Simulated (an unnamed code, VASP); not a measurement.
# Cross-check of SrB6 between VASP and the unnamed code, part 2 of 2

Aim: how closely do two programs agree when they are given the same cell, functional and k mesh? The cell is taken from a series of VASP runs on this material, whose earlier steps may have relaxed, scaled or displaced it; both programs get it as it stands. Other levels of theory on this material are compared in a session of their own.

VASP 6.6.1 and the unnamed code.

So far. Step 2 (VASP: band structure, PBE): The run ends at a pressure of 2.21 GPa, with forces up to 0.96 eV/Å.

### 3. The unnamed code: band structure, PBE

Level of this step: the unnamed code beside VASP: Kohn-Sham DFT, plane waves, PBE (unnamed code).

The unnamed code runs on its default PAW (the set named soft_2) files.

The same cell, functional, mesh and smearing now go to the unnamed code, which takes its cutoff from its data sets.

input.yaml

```yaml
crystal:
  lattice:
    - [4.19, 0.0, 0.0]
    - [0.0, 4.19, 0.0]
    - [0.0, 0.0, 4.19]
  atoms:
    - { symbol: Sr, position: [0.0, 0.0, 0.0] }
    - { symbol: B, position: [0.5, 0.793, 0.5] }
    - { symbol: B, position: [0.5, 0.207, 0.5] }
    - { symbol: B, position: [0.793, 0.5, 0.5] }
    - { symbol: B, position: [0.207, 0.5, 0.5] }
    - { symbol: B, position: [0.5, 0.5, 0.793] }
    - { symbol: B, position: [0.5, 0.5, 0.207] }
hamiltonian:
  xc: pbe
  pseudopotentials: { kind: paw }
kpoints:
  mp_grid: { grid: [6, 6, 6] }
  band_path:
    path:
      - [0.0, 0.0, 0.0]
      - [0.0, 0.07143, 0.0]
      - [0.0, 0.21429, 0.0]
      - [0.0, 0.28571, 0.0]
      - [0.0, 0.42857, 0.0]
      - [0.0, 0.5, 0.0]
      - [0.07143, 0.5, 0.0]
      - [0.21429, 0.5, 0.0]
      - [0.28571, 0.5, 0.0]
      - [0.42857, 0.5, 0.0]
      - [0.5, 0.5, 0.0]
      - [0.42857, 0.42857, 0.0]
      - [0.28571, 0.28571, 0.0]
      - [0.14286, 0.14286, 0.0]
      - [0.07143, 0.07143, 0.0]
      - [0.0, 0.0, 0.0]
      - [0.07143, 0.07143, 0.07143]
      - [0.21429, 0.21429, 0.21429]
      - [0.35714, 0.35714, 0.35714]
      - [0.42857, 0.42857, 0.42857]
      - [0.5, 0.5, 0.5]
      - [0.35714, 0.5, 0.35714]
      - [0.28571, 0.5, 0.28571]
      - [0.14286, 0.5, 0.14286]
      - [0.07143, 0.5, 0.07143]
      - [0.5, 0.5, 0.0]
      - [0.5, 0.5, 0.14286]
      - [0.5, 0.5, 0.21429]
      - [0.5, 0.5, 0.35714]
      - [0.5, 0.5, 0.5]
    npoints: 1
scf:
  occupations: { method: gaussian, width: 0.03 }
  n_extra_bands: 9
output:
  forces: true
  stress: true
  eigenvalues: true
```

Launch:

```sh
$ dft run input.yaml --threads 4 --pin off --max-ram 9216MiB --backend cpu --events-out ev --progress --plain --runs-dir out
```

Numbers of over 12 decimals in the logs are rounded to 6 here.

The program printed:

```text
scf.n_extra_bands = 9 over 14 filled bands (N_el = 28.0): the run solves 23 bands
Engine: dft, aarch64-unknown-linux-gnu
Pseudopotentials: kind: paw
Pseudopotential: Sr, paw, valence charge 10, recommended cutoff 420 eV (normal), Sr.paw
Pseudopotential: B, paw, valence charge 3, recommended cutoff 420 eV (normal), B.paw
Functional definition: PBE
  parameter kappa = 0.804
  parameter beta = 0.066725
  exchange = pbe_x(kappa = kappa, mu = beta*pi^2/3)
  correlation = pbe_c(beta = beta)
Crystal: 7 atoms, lattice volume = 73.560 Å³
Basis set: ecut = 420 eV, 1419 PW (Γ), exchange–correlation on 60×60×60 points (8 copies of the dense FFT grid, shifted against one another)
Bands: 23, of which v1, the nominal top of the filled ones, is band 14 counted from 1 (13 counted from 0)
Symmetry: 48 space group operations
Space group: Pm-3m (ITA 221), of the structure as read, at distance tolerance 4.2e-5 Å
k-points: 20 of 216
Non-local potential: Sr, projectors of the file, l = 0: 3, l = 1: 2, l = 2: 2
Non-local potential: B, projectors of the file, l = 0: 2, l = 1: 2, l = 2: 1
PAW form: soft (Blöchl's): semilocal exchange-correlation on the pseudo side does not see the compensation charge
PAW one-centre angular grid: Sr, 110 points (default); XC on 64 Gauss nodes
PAW one-centre angular grid: B, 110 points (default); XC on 64 Gauss nodes
Initial density: superposition of atomic densities (neutral atoms: chi_scale 0, normalization atom), corrected by the library's trained network
Initial wavefunctions: pseudopotential atomic-orbital guess
Functional: x = pbe(κ = 0.804, μ = 0.219515), c = pbe(β = 0.066725)
SCF iter   1: F=—  HF=-4482.824753 eV  |F-HF|=—  |Δ(HF+E_count)|=         —  Δρ=1.64e-3  dr2=2.27e-3  ethr=1.77e-3  ⟨swp⟩=9.1  Hψ=3090  notcnv=0  defer=5
preconditioner: auto → Resta (q_TF=auto, 2.323 Å⁻¹)  ε∞=3.6  [insulator: Δε(μ)=0.182 eV  Ē_g=13.687 eV  σ=0.030 eV  W_gap=1.00  n_scr=18 (ndim 8)  ℏωp=22.1 eV  f_vac=0.000  D(μ)=0.00/eV (n_scr^D=0)  ε∞_Penn≈3.6]
SCF iter   2: F=—  HF=-4482.827085 eV  |F-HF|=—  |Δ(HF+E_count)|=   2.33e-3  Δρ=7.24e-4  dr2=1.14e-4  ethr=8.09e-6  ⟨swp⟩=2.6  Hψ=972  notcnv=0  defer=40
SCF iter   3: F=—  HF=-4482.827368 eV  |F-HF|=—  |Δ(HF+E_count)|=   2.83e-4  Δρ=3.77e-4  dr2=3.15e-5  ethr=4.09e-7  ⟨swp⟩=2.0  Hψ=574  notcnv=0  defer=40
SCF iter   4: F=—  HF=-4482.827455 eV  |F-HF|=—  |Δ(HF+E_count)|=   8.70e-5  Δρ=1.50e-5  dr2=1.03e-7  ethr=1.13e-7  ⟨swp⟩=2.5  Hψ=684  notcnv=0  defer=40
iter 5 did not close the SCF: its close was put off for the readings that it lacked (scf_convergence_deferred on its scf_iter line)
SCF iter   5: F=-4482.827455 eV  HF=-4482.827455 eV  |F-HF|=7.81e-9  |Δ(HF+E_count)|=   1.95e-7  Δρ=3.72e-6  dr2=8.45e-9  ethr=3.68e-10  ⟨swp⟩=2.2  Hψ=651  notcnv=0  defer=40
SCF iter   6: F=-4482.827455 eV  HF=-4482.827455 eV  |F-HF|=4.94e-10  |Δ(HF+E_count)|=   8.92e-9  Δρ=7.48e-7  dr2=4.47e-10  ethr=3.02e-11  ⟨swp⟩=7.8  Hψ=2326  notcnv=0
SCF 1 converged in 6 iterations: F = -4482.827455 eV  dr2 = 4.47e-10
  greatest PAW one-centre occupation: 0.986 electrons in one spin orbital (limit 2), on the Sr atom at site 0 (counted from 0), in its partial waves of l = 0
NSCF: frozen V_eff on 30 k-points
SCF converged after 6 iterations
Free energy (F): -4482.827455 eV
Harris-Foulkes:  -4482.827455 eV  (|F-HF|=4.94e-10)
Internal energy: -4482.827455 eV  (E = F + TS)
E sigma→0 (E₀):  -4482.827455 eV
Entropy (-TS):   -0.000000 eV (-0.000 meV/atom)
Fermi energy:    8.837001 eV
--- Per-component energies (eV) ---
  E_band       = -28.526587
  E_kinetic    = 547.012133
  E_local      = -749.900657  (includes V_loc(G=0)·N_el)
  E_nonlocal   = 270.389420
  E_hartree    = 178.105518
  E_xc         = -369.605408
  E_vxc        = -395.361869  (∫ρ·V_xc dr)
  E_paw        = -3166.484776  (= ΣΔE_a)
  E_vpaw       = -56.876299  (= ΣTr[D̂ρ^β])
  E_aug_tail   = -0.000018  (compensation charges beyond the density's cutoff)
  E_ewald      = -1192.343668
  E_smearing   = -0.000000  (= −TS)
  E_closure    = -0.000000  (closes the sum)
  Σ components = -4482.827455   (vs F -4482.827455, Δ=0.00e0)
--- Forces (eV/Å), atoms counted from 1 ---
  atom   1  Sr    -0.00000000     0.00000000     0.00000000
  atom   2  B      0.00000000     0.94030568    -0.00000000
  atom   3  B     -0.00000000    -0.94030568     0.00000000
  atom   4  B      0.94030568    -0.00000000     0.00000000
  atom   5  B     -0.94030568     0.00000000     0.00000000
  atom   6  B     -0.00000000    -0.00000000     0.94030568
  atom   7  B     -0.00000000     0.00000000    -0.94030568
  max |Σ_I F_I| component: 7.84e-16 eV/Å
--- Stress (GPa, compression-positive) ---
        2.098617       0.000000       0.000000
        0.000000       2.098617       0.000000
        0.000000       0.000000       2.098617
  P = ⅓ Tr σ = 2.0986 GPa (20.986 kbar)
--- Band table (eV; the first three rows and the last of 20) ---
  k-point 0: bands = [... 10 lower, 3.8318, 8.4138, 8.4138, 8.4138, 11.8313, 11.8313, 11.8313, 13.0344, ... 5 higher]
  k-point 1: bands = [... 10 lower, 4.8957, 7.8442, 7.8442, 8.4909, 10.5937, 12.4592, 12.4592, 13.3037, ... 5 higher]
  k-point 2: bands = [... 10 lower, 6.5036, 7.0466, 7.0466, 8.6589, 9.3874, 12.6696, 12.6696, 13.5469, ... 5 higher]
  k-point 19: bands = [... 10 lower, 5.1408, 7.8961, 7.8961, 7.8961, 13.8520, 14.4100, 15.6466, 15.6466, ... 5 higher]
```

Run time: 1.7 s. Hardware: 4 threads of Arm Neoverse V1, shared host; peak memory 0.35 GiB; 4.4 s of CPU time.

The column dr2 measures how far the density is from self-consistency, as an energy; F and HF (Harris–Foulkes) agree once it is small.

### 4. Side by side

Known differences besides the potentials themselves: the cutoff is 420 eV in the unnamed code and 370 eV in VASP; VASP leaves aspherical gradient terms in its spheres out (LASPH is not set), the unnamed code keeps them. Total energies have different zeros and are not compared.

The two programs side by side:

| quantity | unnamed code | VASP | difference |
| --- | --- | --- | --- |
| pressure (GPa) | 2.10 | 2.21 | -0.11 |
| pressure without the unnamed code's Pulay correction (GPa) | 1.85 | 2.21 | -0.36 |
| gap over the path points (eV) | 0.170 | 0.157 | +0.013 |

Forces (eV/Å; atoms numbered as in POSCAR):

| atom | unnamed code x, y, z | VASP x, y, z |
| --- | --- | --- |
| Sr1 | 0.000, 0.000, 0.000 | 0.000, 0.000, 0.000 |
| B2 | 0.000, 0.940, 0.000 | 0.000, 0.959, 0.000 |
| B3 | 0.000, -0.940, 0.000 | 0.000, -0.959, 0.000 |
| B4 | 0.940, 0.000, 0.000 | 0.959, 0.000, 0.000 |
| B5 | -0.940, 0.000, 0.000 | -0.959, 0.000, 0.000 |
| B6 | 0.000, 0.000, 0.940 | 0.000, 0.000, 0.959 |
| B7 | 0.000, 0.000, -0.940 | 0.000, 0.000, -0.959 |

Levels at points of the path, from each program's valence-band top (eV; 4 filled, then empty):

| k (reciprocal lattice) | unnamed code | VASP |
| --- | --- | --- |
| 0.000 0.000 0.000 | -4.92 -0.34 -0.34 -0.34 3.08 3.08 3.08 | -4.92 -0.35 -0.35 -0.35 3.10 3.10 3.10 |
| 0.000 0.071 0.000 | -4.67 -0.47 -0.47 -0.32 2.69 3.24 3.24 | -4.67 -0.48 -0.48 -0.33 2.70 3.25 3.25 |
| 0.000 0.214 0.000 | -3.38 -1.16 -1.16 -0.22 1.44 3.89 3.89 | -3.38 -1.17 -1.17 -0.22 1.44 3.89 3.89 |
| 0.000 0.286 0.000 | -2.68 -1.51 -1.51 -0.14 0.92 3.96 3.96 | -2.68 -1.51 -1.51 -0.15 0.91 3.96 3.96 |
| 0.000 0.429 0.000 | -1.97 -1.97 -1.62 -0.02 0.26 3.81 3.81 | -1.97 -1.97 -1.61 -0.02 0.25 3.80 3.80 |
| 0.000 0.500 0.000 | -2.03 -2.03 -1.46 0.00 0.17 3.77 3.77 | -2.03 -2.03 -1.45 0.00 0.16 3.76 3.76 |
| 0.071 0.500 0.000 | -2.23 -2.06 -1.43 -0.18 0.36 3.76 4.01 | -2.23 -2.06 -1.43 -0.18 0.34 3.75 4.00 |
| 0.214 0.500 0.000 | -3.10 -2.25 -1.33 -1.17 1.38 3.66 5.35 | -3.10 -2.25 -1.32 -1.17 1.37 3.66 5.34 |
| 0.286 0.500 0.000 | -2.41 -2.36 -1.69 -1.27 2.02 3.62 5.87 | -2.41 -2.37 -1.70 -1.27 2.01 3.62 5.86 |
| 0.429 0.500 0.000 | -2.53 -2.44 -1.34 -1.19 3.30 3.59 5.48 | -2.54 -2.45 -1.34 -1.19 3.31 3.60 5.46 |

The forces differ by 10.0 meV/Å r.m.s., which is 1.9 % of the r.m.s. force of 0.51 eV/Å (both taken over all components). Among the levels compared at these points, filled levels agree within 11 meV and empty ones within 24 meV. The unnamed code's pressure holds a Pulay correction of 0.25 GPa; VASP's holds none.

### 5. Results

| Property | Result |
| --- | --- |
| difference in gap over the path points (band structure, PBE) | 0.013 eV |
| r.m.s. force difference (band structure, PBE) | 1.9 % of the r.m.s. force |

**Reading.** The r.m.s. force difference is 1.9 % of the r.m.s. force (band structure, PBE), within the 3 % picked in this series as the mark of a large difference. 12 further runs of this series are not shown here. Such differences can come from data sets, numerical settings and the points named under the comparisons, not from the functional's error against experiment.

[Lines on the potential files, build, host, timing and source positions are cut from VASP's logs without a mark.]

[Logs are printed without paths, hosts, clocks, repeated set-up lines and the standing remarks that a program may print on its own settings, such as how far it seeks lower states.]

[Hosts, paths, dates, database ids (printed as entryN), source tags and the programs' standing remarks are cut or masked in the printed files.]
